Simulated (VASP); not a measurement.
# TaTc (Pm-3m) in VASP: further runs, part 3 of 3

VASP 6.6.1.

## 4. Relaxation of the atoms, r2SCAN

This run uses another cell than the first one, of 14.98 Å³/atom.

The input, POSCAR:

```
TaTc
1.0
    3.1061121100      0.0000000000      0.0000000000
    0.0000000000      3.1061121100      0.0000000000
    0.0000000000      0.0000000000      3.1061121100
Ta Tc
1 1
Direct
    0.0000000000      0.0000000000      0.0000000000
    0.5000000000      0.5000000000      0.5000000000
```

The input, INCAR.step1:

```
SYSTEM = TaTc
ALGO = Normal
EDIFF = 1E-4
ENCUT = 520
GGA = PE
ISMEAR = -1
LASPH = .TRUE.
LCHARG = .FALSE.
LREAL = .FALSE.
LWAVE = .TRUE.
NELM = 100
PREC = Accurate
SIGMA = 0.1
```

The input, INCAR.step2:

```
SYSTEM = TaTc
ALGO = Normal
EDIFF = 1E-7
EDIFFG = -0.01
ENCUT = 520
IBRION = 2
ISIF = 2
ISMEAR = -1
ISTART = 1
LASPH = .TRUE.
LCHARG = .FALSE.
LMIXTAU = .TRUE.
LREAL = .FALSE.
LWAVE = .FALSE.
METAGGA = R2SCAN
NELM = 100
NSW = 50
PREC = Accurate
SIGMA = 0.1
```

The input, KPOINTS:

```
k-points
0
G
  11 11 11
  0 0 0
```

Potentials or basis: VASP PAW PBE potentials, release 64 (Ta_pv, Tc_pv).

The run is started by

```
$ cat potpaw_PBE.64/Ta_pv/POTCAR potpaw_PBE.64/Tc_pv/POTCAR > POTCAR
$ cp INCAR.step1 INCAR
$ mpirun -np 1 vasp_std > vasp.out
$ cp INCAR.step2 INCAR
$ mpirun -np 1 vasp_std > vasp.out
```

OUTCAR:

```text
SYSTEM = TaTc
   EDIFF = 1E-7
   EDIFFG = -0.01
   ENCUT = 520
   IBRION = 2
   ISIF = 2
   ISMEAR = -1
   ISTART = 1
   LASPH = .TRUE.
   LREAL = .FALSE.
   METAGGA = R2SCAN
   NELM = 100
   NSW = 50
   PREC = Accurate

 ion  position               nearest neighbor table
   1  0.000  0.000  0.000-   2 2.69   2 2.69   2 2.69   2 2.69   2 2.69   2 2.69   2 2.69   2 2.69

   2  0.500  0.500  0.500-   1 2.69   1 2.69   1 2.69   1 2.69   1 2.69   1 2.69   1 2.69   1 2.69

  LATTYP: Found a simple cubic cell.
 ALAT       =     3.1061121100

  Lattice vectors:

 A1 = (   3.1061121100,   0.0000000000,   0.0000000000)
 A2 = (   0.0000000000,   3.1061121100,   0.0000000000)
 A3 = (   0.0000000000,   0.0000000000,   3.1061121100)

Analysis of symmetry for initial positions (statically):
=====================================================================
 Subroutine PRICEL returns:
 Original cell was already a primitive cell.

 Routine SETGRP: Setting up the symmetry group for a
 simple cubic supercell.

 Subroutine GETGRP returns: Found 48 space group operations
 (whereof 48 operations were pure point group operations)
 out of a pool of 48 trial point group operations.

The static configuration has the point symmetry O_h .

Analysis of symmetry for dynamics (positions and initial velocities):
=====================================================================
 Subroutine PRICEL returns:
 Original cell was already a primitive cell.

 Routine SETGRP: Setting up the symmetry group for a
 simple cubic supercell.

 Subroutine GETGRP returns: Found 48 space group operations
 (whereof 48 operations were pure point group operations)
 out of a pool of 48 trial point group operations.

The dynamic configuration has the point symmetry O_h .

 Subroutine INISYM returns: Found 48 space group operations
 (whereof 48 operations are pure point group operations),
 and found     1 'primitive' translations

----------------------------------------------------------------------------------------

                                     Primitive cell

  volume of cell :      29.9676

  direct lattice vectors                    reciprocal lattice vectors
     3.106112110  0.000000000  0.000000000     0.321945881  0.000000000  0.000000000
     0.000000000  3.106112110  0.000000000     0.000000000  0.321945881  0.000000000
     0.000000000  0.000000000  3.106112110     0.000000000  0.000000000  0.321945881

  length of vectors
     3.106112110  3.106112110  3.106112110     0.321945881  0.321945881  0.321945881

  position of ions in fractional coordinates (direct lattice)
     0.000000000  0.000000000  0.000000000
     0.500000000  0.500000000  0.500000000

  ion indices of the primitive-cell ions
   primitive index   ion index
                 1           1
                 2           2

----------------------------------------------------------------------------------------

 KPOINTS: k-points

Automatic generation of k-mesh.
 Grid dimensions read from file:
 generate k-points for:   11   11   11

 Generating k-lattice:

  Cartesian coordinates                     Fractional coordinates (reciprocal lattice)
     0.029267807  0.000000000  0.000000000     0.090909091  0.000000000  0.000000000
     0.000000000  0.029267807  0.000000000     0.000000000  0.090909091  0.000000000
     0.000000000  0.000000000  0.029267807     0.000000000  0.000000000  0.090909091

  Length of vectors
     0.029267807  0.029267807  0.029267807

  Shift w.r.t. Gamma in fractional coordinates (k-lattice)
     0.000000000  0.000000000  0.000000000

 Subroutine IBZKPT returns following result:
 ===========================================

 Found     56 irreducible k-points:

 Following reciprocal coordinates:
            Coordinates               Weight
  0.000000  0.000000  0.000000      1.000000
  0.090909  0.000000  0.000000      6.000000
  0.181818  0.000000  0.000000      6.000000
  0.272727  0.000000  0.000000      6.000000
  0.363636  0.000000  0.000000      6.000000
  0.454545  0.000000  0.000000      6.000000
[... 16 lines left out ...]
  0.181818  0.090909  0.090909     24.000000
  0.272727  0.090909  0.090909     24.000000
 [... further k-points ...]
   k-points           NKPTS =     56   k-points in BZ     NKDIM =     56   number of bands    NBANDS=     16
   number of dos      NEDOS =    301   number of ions     NIONS =      2
   total plane-waves  NPLWV =  13824
   dimension x,y,z NGX =    24 NGY =   24 NGZ =   24
   dimension x,y,z NGXF=    48 NGYF=   48 NGZF=   48
   ions per type =               1   1
   NGX,Y,Z   is equivalent  to a cutoff of  12.85, 12.85, 12.85 a.u.
   NGXF,Y,Z  is equivalent  to a cutoff of  25.69, 25.69, 25.69 a.u.
 SYSTEM =  TaTc
   PREC   = accura    normal or accurate (medium, high low for compatibility)
   ISTART =      1    job   : 0-new  1-cont  2-samecut
   ICHARG =      0    charge: 1-file 2-atom 10-const
   ISPIN  =      1    spin polarized calculation?
   LNONCOLLINEAR =      F non collinear calculations
   LSORBIT =      F    spin-orbit coupling
   LASPH  =      T    aspherical Exc in radial PAW
   ENCUT  =  520.0 eV  38.22 Ry    6.18 a.u.   5.78  5.78  5.78*2*pi/ulx,y,z
   NELM   =    100;   NELMIN=  2; NELMDL=  0     # of ELM steps
   EDIFF  = 0.1E-06   stopping-criterion for ELM
   LREAL  =      F    real-space projection
   EDIFFG = -.1E-01   stopping-criterion for IOM
   NSW    =     50    number of steps for IOM
   IBRION =      2    ionic relax: 0-MD 1-quasi-New 2-CG
   NFREE  =      1    steps in history (QN), initial steepest desc. (CG)
   ISIF   =      2    stress and relaxation
   ISYM   =      2    0-nonsym 1-usesym 2-fastsym
   POTIM  = 0.5000    time-step for ionic-motion
   TEBEG  =    0.0;   TEEND  =   0.0 temperature during run
   PSTRESS=    0.0 pullay stress
   NELECT =      24.0000    total number of electrons
   NUPDOWN=      -1.0000    fix difference up-down
   EMIN   =  10.00;   EMAX   =-10.00  energy-range for DOS
   EFERMI =   0.00;   METHOD = LEGACY
   ISMEAR =    -1;   SIGMA  =   0.10  broadening in eV -4-tet -1-fermi 0-gaus
   EFERMI_NEDOS =   21; number of points for ismear=-14 and -15
   IALGO  =     38    algorithm
   IMIX   =      4    mixing-type and parameters
     AMIX     =   0.40;   BMIX     =  1.00
     AMIX_MAG =   1.60;   BMIX_MAG =  1.00
  volume/ion in A,a.u.               =      14.98       101.12
  Fermi-wavevector in a.u.,A,eV,Ry     =   1.520296  2.872943 31.447140  2.311300
  Thomas-Fermi vector in A             =   2.629166
   LORBIT       =      0    0 simple, 1 ext, 2 COOP (PROOUT), +10 PAW based schemes
   METAGGA = R2SCAN    functional components
   LHFCALC =     F    Hartree Fock is set to
   AEXX    =    0.0000 exact exchange contribution
   IVDW    =     0    specifies the selected vdW correction
   LEPSILON=     F    determine dielectric tensor
   LRPA    =     F    only Hartree local field effects (RPA)
 conjugate gradient relaxation of ions
 non-spin polarized calculation
  energy-cutoff  :      520.00
  volume of cell :       29.97
 maximum number of plane-waves:       819
 NGX is ok and might be reduce to    24
   NGX = 11   NGY = 11   NGZ = 11

 number of electron      23.9999999 magnetization

 Free energy of the ion-electron system (eV)
  ---------------------------------------------------
  ext. energy  EPLUGINS =         0.00000000
  ---------------------------------------------------
  free energy    TOTEN  =       -75.57819104 eV

  energy without entropy =      -75.56457800  energy(sigma->0) =      -75.57138452

 E-fermi :  10.0569     XC(G=0): -14.8576

 val. band max:        9.9607882381   @ k =   0.4545   0.0000   0.0000
 cond. band min:      10.0854851678   @ k =   0.4545   0.3636   0.0000
 fundamental gap:      0.1246969297
 Fermi energy:        10.0568954770

 k-point     1 :       0.0000    0.0000    0.0000
  band No.  band energies     occupation
      1     -30.0128      2.00000
      2     -30.0128      2.00000
      3     -30.0128      2.00000
      4     -25.3828      2.00000
      5     -25.3828      2.00000
      6     -25.3828      2.00000
[... 8 lines left out ...]
     15      15.7150      0.00000
     16      15.7150      0.00000
[... 419 lines left out ...]
 k-point    24 :       0.2727    0.0909    0.0909
  band No.  band energies     occupation
      1     -30.1223      2.00000
      2     -29.9907      2.00000
      3     -29.9859      2.00000
      4     -25.6641      2.00000
      5     -25.4390      2.00000
      6     -25.4321      2.00000
[... 8 lines left out ...]
     15      12.4291      0.00000
     16      13.0265      0.00000

 [... further k-points ...]

------------------------ aborting loop because EDIFF is reached ----------------------------------------

  FORCE on cell =-STRESS in cart. coord.  units (eV):
  Direction    XX          YY          ZZ          XY          YZ          ZX
  --------------------------------------------------------------------------------------
  -------------------------------------------------------------------------------------
  Total        3.8035055      3.8035055      3.8035055     -0.0000000     -0.0000000     -0.0000000
  in kB      203.3495684    203.3495684    203.3495684     -0.0000000     -0.0000000     -0.0000000
  external PRESSURE =     203.3495684 kB  Pullay stress =       0.0000000 kB

 VOLUME and BASIS-vectors are now :
 -----------------------------------------------------------------------------
  energy-cutoff  :      520.00
  volume of cell :       29.97
      direct lattice vectors                 reciprocal lattice vectors
     3.106112110  0.000000000  0.000000000     0.321945881  0.000000000  0.000000000
     0.000000000  3.106112110  0.000000000     0.000000000  0.321945881  0.000000000
     0.000000000  0.000000000  3.106112110     0.000000000  0.000000000  0.321945881

 POSITION                                       TOTAL-FORCE (eV/Angst)
 -----------------------------------------------------------------------------------
      0.00000      0.00000      0.00000         0.000000      0.000000      0.000000
      1.55306      1.55306      1.55306         0.000000      0.000000      0.000000
 -----------------------------------------------------------------------------------
    total drift:                                0.000000     -0.000000     -0.000000

  FREE ENERGIE OF THE ION-ELECTRON SYSTEM (eV)
  ---------------------------------------------------
  free  energy   TOTEN  =       -75.5781910379 eV

  energy  without entropy=      -75.5645780021  energy(sigma->0) =      -75.57138452

 reached required accuracy - stopping structural energy minimisation
```

OSZICAR.step1:

```text
N       E                     dE             d eps       ncg     rms          rms(c)
DAV:   1     0.241190549010E+03    0.24119E+03   -0.14719E+04  1792   0.158E+03
DAV:   2    -0.193456204263E+02   -0.26054E+03   -0.25827E+03  2248   0.439E+02
DAV:   3    -0.240659719750E+02   -0.47204E+01   -0.47026E+01  2176   0.657E+01
DAV:   4    -0.241033221541E+02   -0.37350E-01   -0.37340E-01  2224   0.597E+00
DAV:   5    -0.241037140563E+02   -0.39190E-03   -0.39190E-03  2136   0.529E-01    0.246E+01
DAV:   6    -0.232398795923E+02    0.86383E+00   -0.16051E+00  1880   0.128E+01    0.106E+01
DAV:   7    -0.230678580253E+02    0.17202E+00   -0.15476E+00  2144   0.826E+00    0.322E+00
DAV:   8    -0.229946421158E+02    0.73216E-01   -0.59339E-01  2096   0.496E+00    0.769E-01
DAV:   9    -0.229917076369E+02    0.29345E-02   -0.15018E-02  1976   0.108E+00    0.105E-01
DAV:  10    -0.229917076417E+02   -0.47330E-08   -0.55224E-04  2008   0.184E-01
   1 F= -.22991708E+02 E0= -.22983175E+02  d E =-.170662E-01
```

Run time: 56 s. Hardware: 1 thread of AMD EPYC 9R45 (Zen 5), shared host; peak memory 0.13 GiB.

What came out:

| Item | Value |
| --- | --- |
| Free energy | -75.5782 eV |
| Pressure after relaxing | 20.3 GPa |
| Band gap on the k mesh | zero (bands 12 and 13 overlap by 1.72 eV) |

Final structure:
```xyz
2
Lattice="3.1061 0.0000 0.0000 0.0000 3.1061 0.0000 0.0000 0.0000 3.1061" Properties=species:S:1:pos:R:3 pbc="T T T"
Ta    0.0000    0.0000    0.0000
Tc    1.5531    1.5531    1.5531
```

Caveat: the relaxation stopped at its first step, so nothing moved; the PAW data sets were made with another functional, which shifts forces and pressure a little; spin-orbit coupling is left out, which moves the levels of the heavy elements.

## 5. Overview

| task | cell | k mesh | cutoff (eV) | gap on the mesh (eV) | pressure (GPa) |
| --- | --- | --- | --- | --- | --- |
| single point | a = 3.233 Å, 2 atoms | 11 × 11 × 11 | 520 | none | -13.5 |
| relaxation of cell and atoms | relaxed from a = 3.172 Å, 2 atoms | 10 × 10 × 10 | 600 | none | 0.0 |
| relaxation of the atoms | atoms relaxed from a = 3.106 Å, 2 atoms | 11 × 11 × 11 | 520 | none | 20.3 |

Alike in all rows: level r2SCAN; potentials or basis VASP PAW PBE potentials, release 64 (Ta_pv, Tc_pv); no spin polarisation; smearing fermi-dirac 0.1 eV.

Caveats: the PAW data sets were made with another functional, which shifts forces and pressure a little; spin-orbit coupling is left out, which moves the levels of the heavy elements; the cell stands under tension (at least some runs); the relaxation stopped at its first step, so nothing moved (at least some runs).

Total energies depend on the potentials used, so only differences within one code and one set of settings carry meaning.

The gap in the log of VASP goes by the Fermi energy; the results here count the filled bands.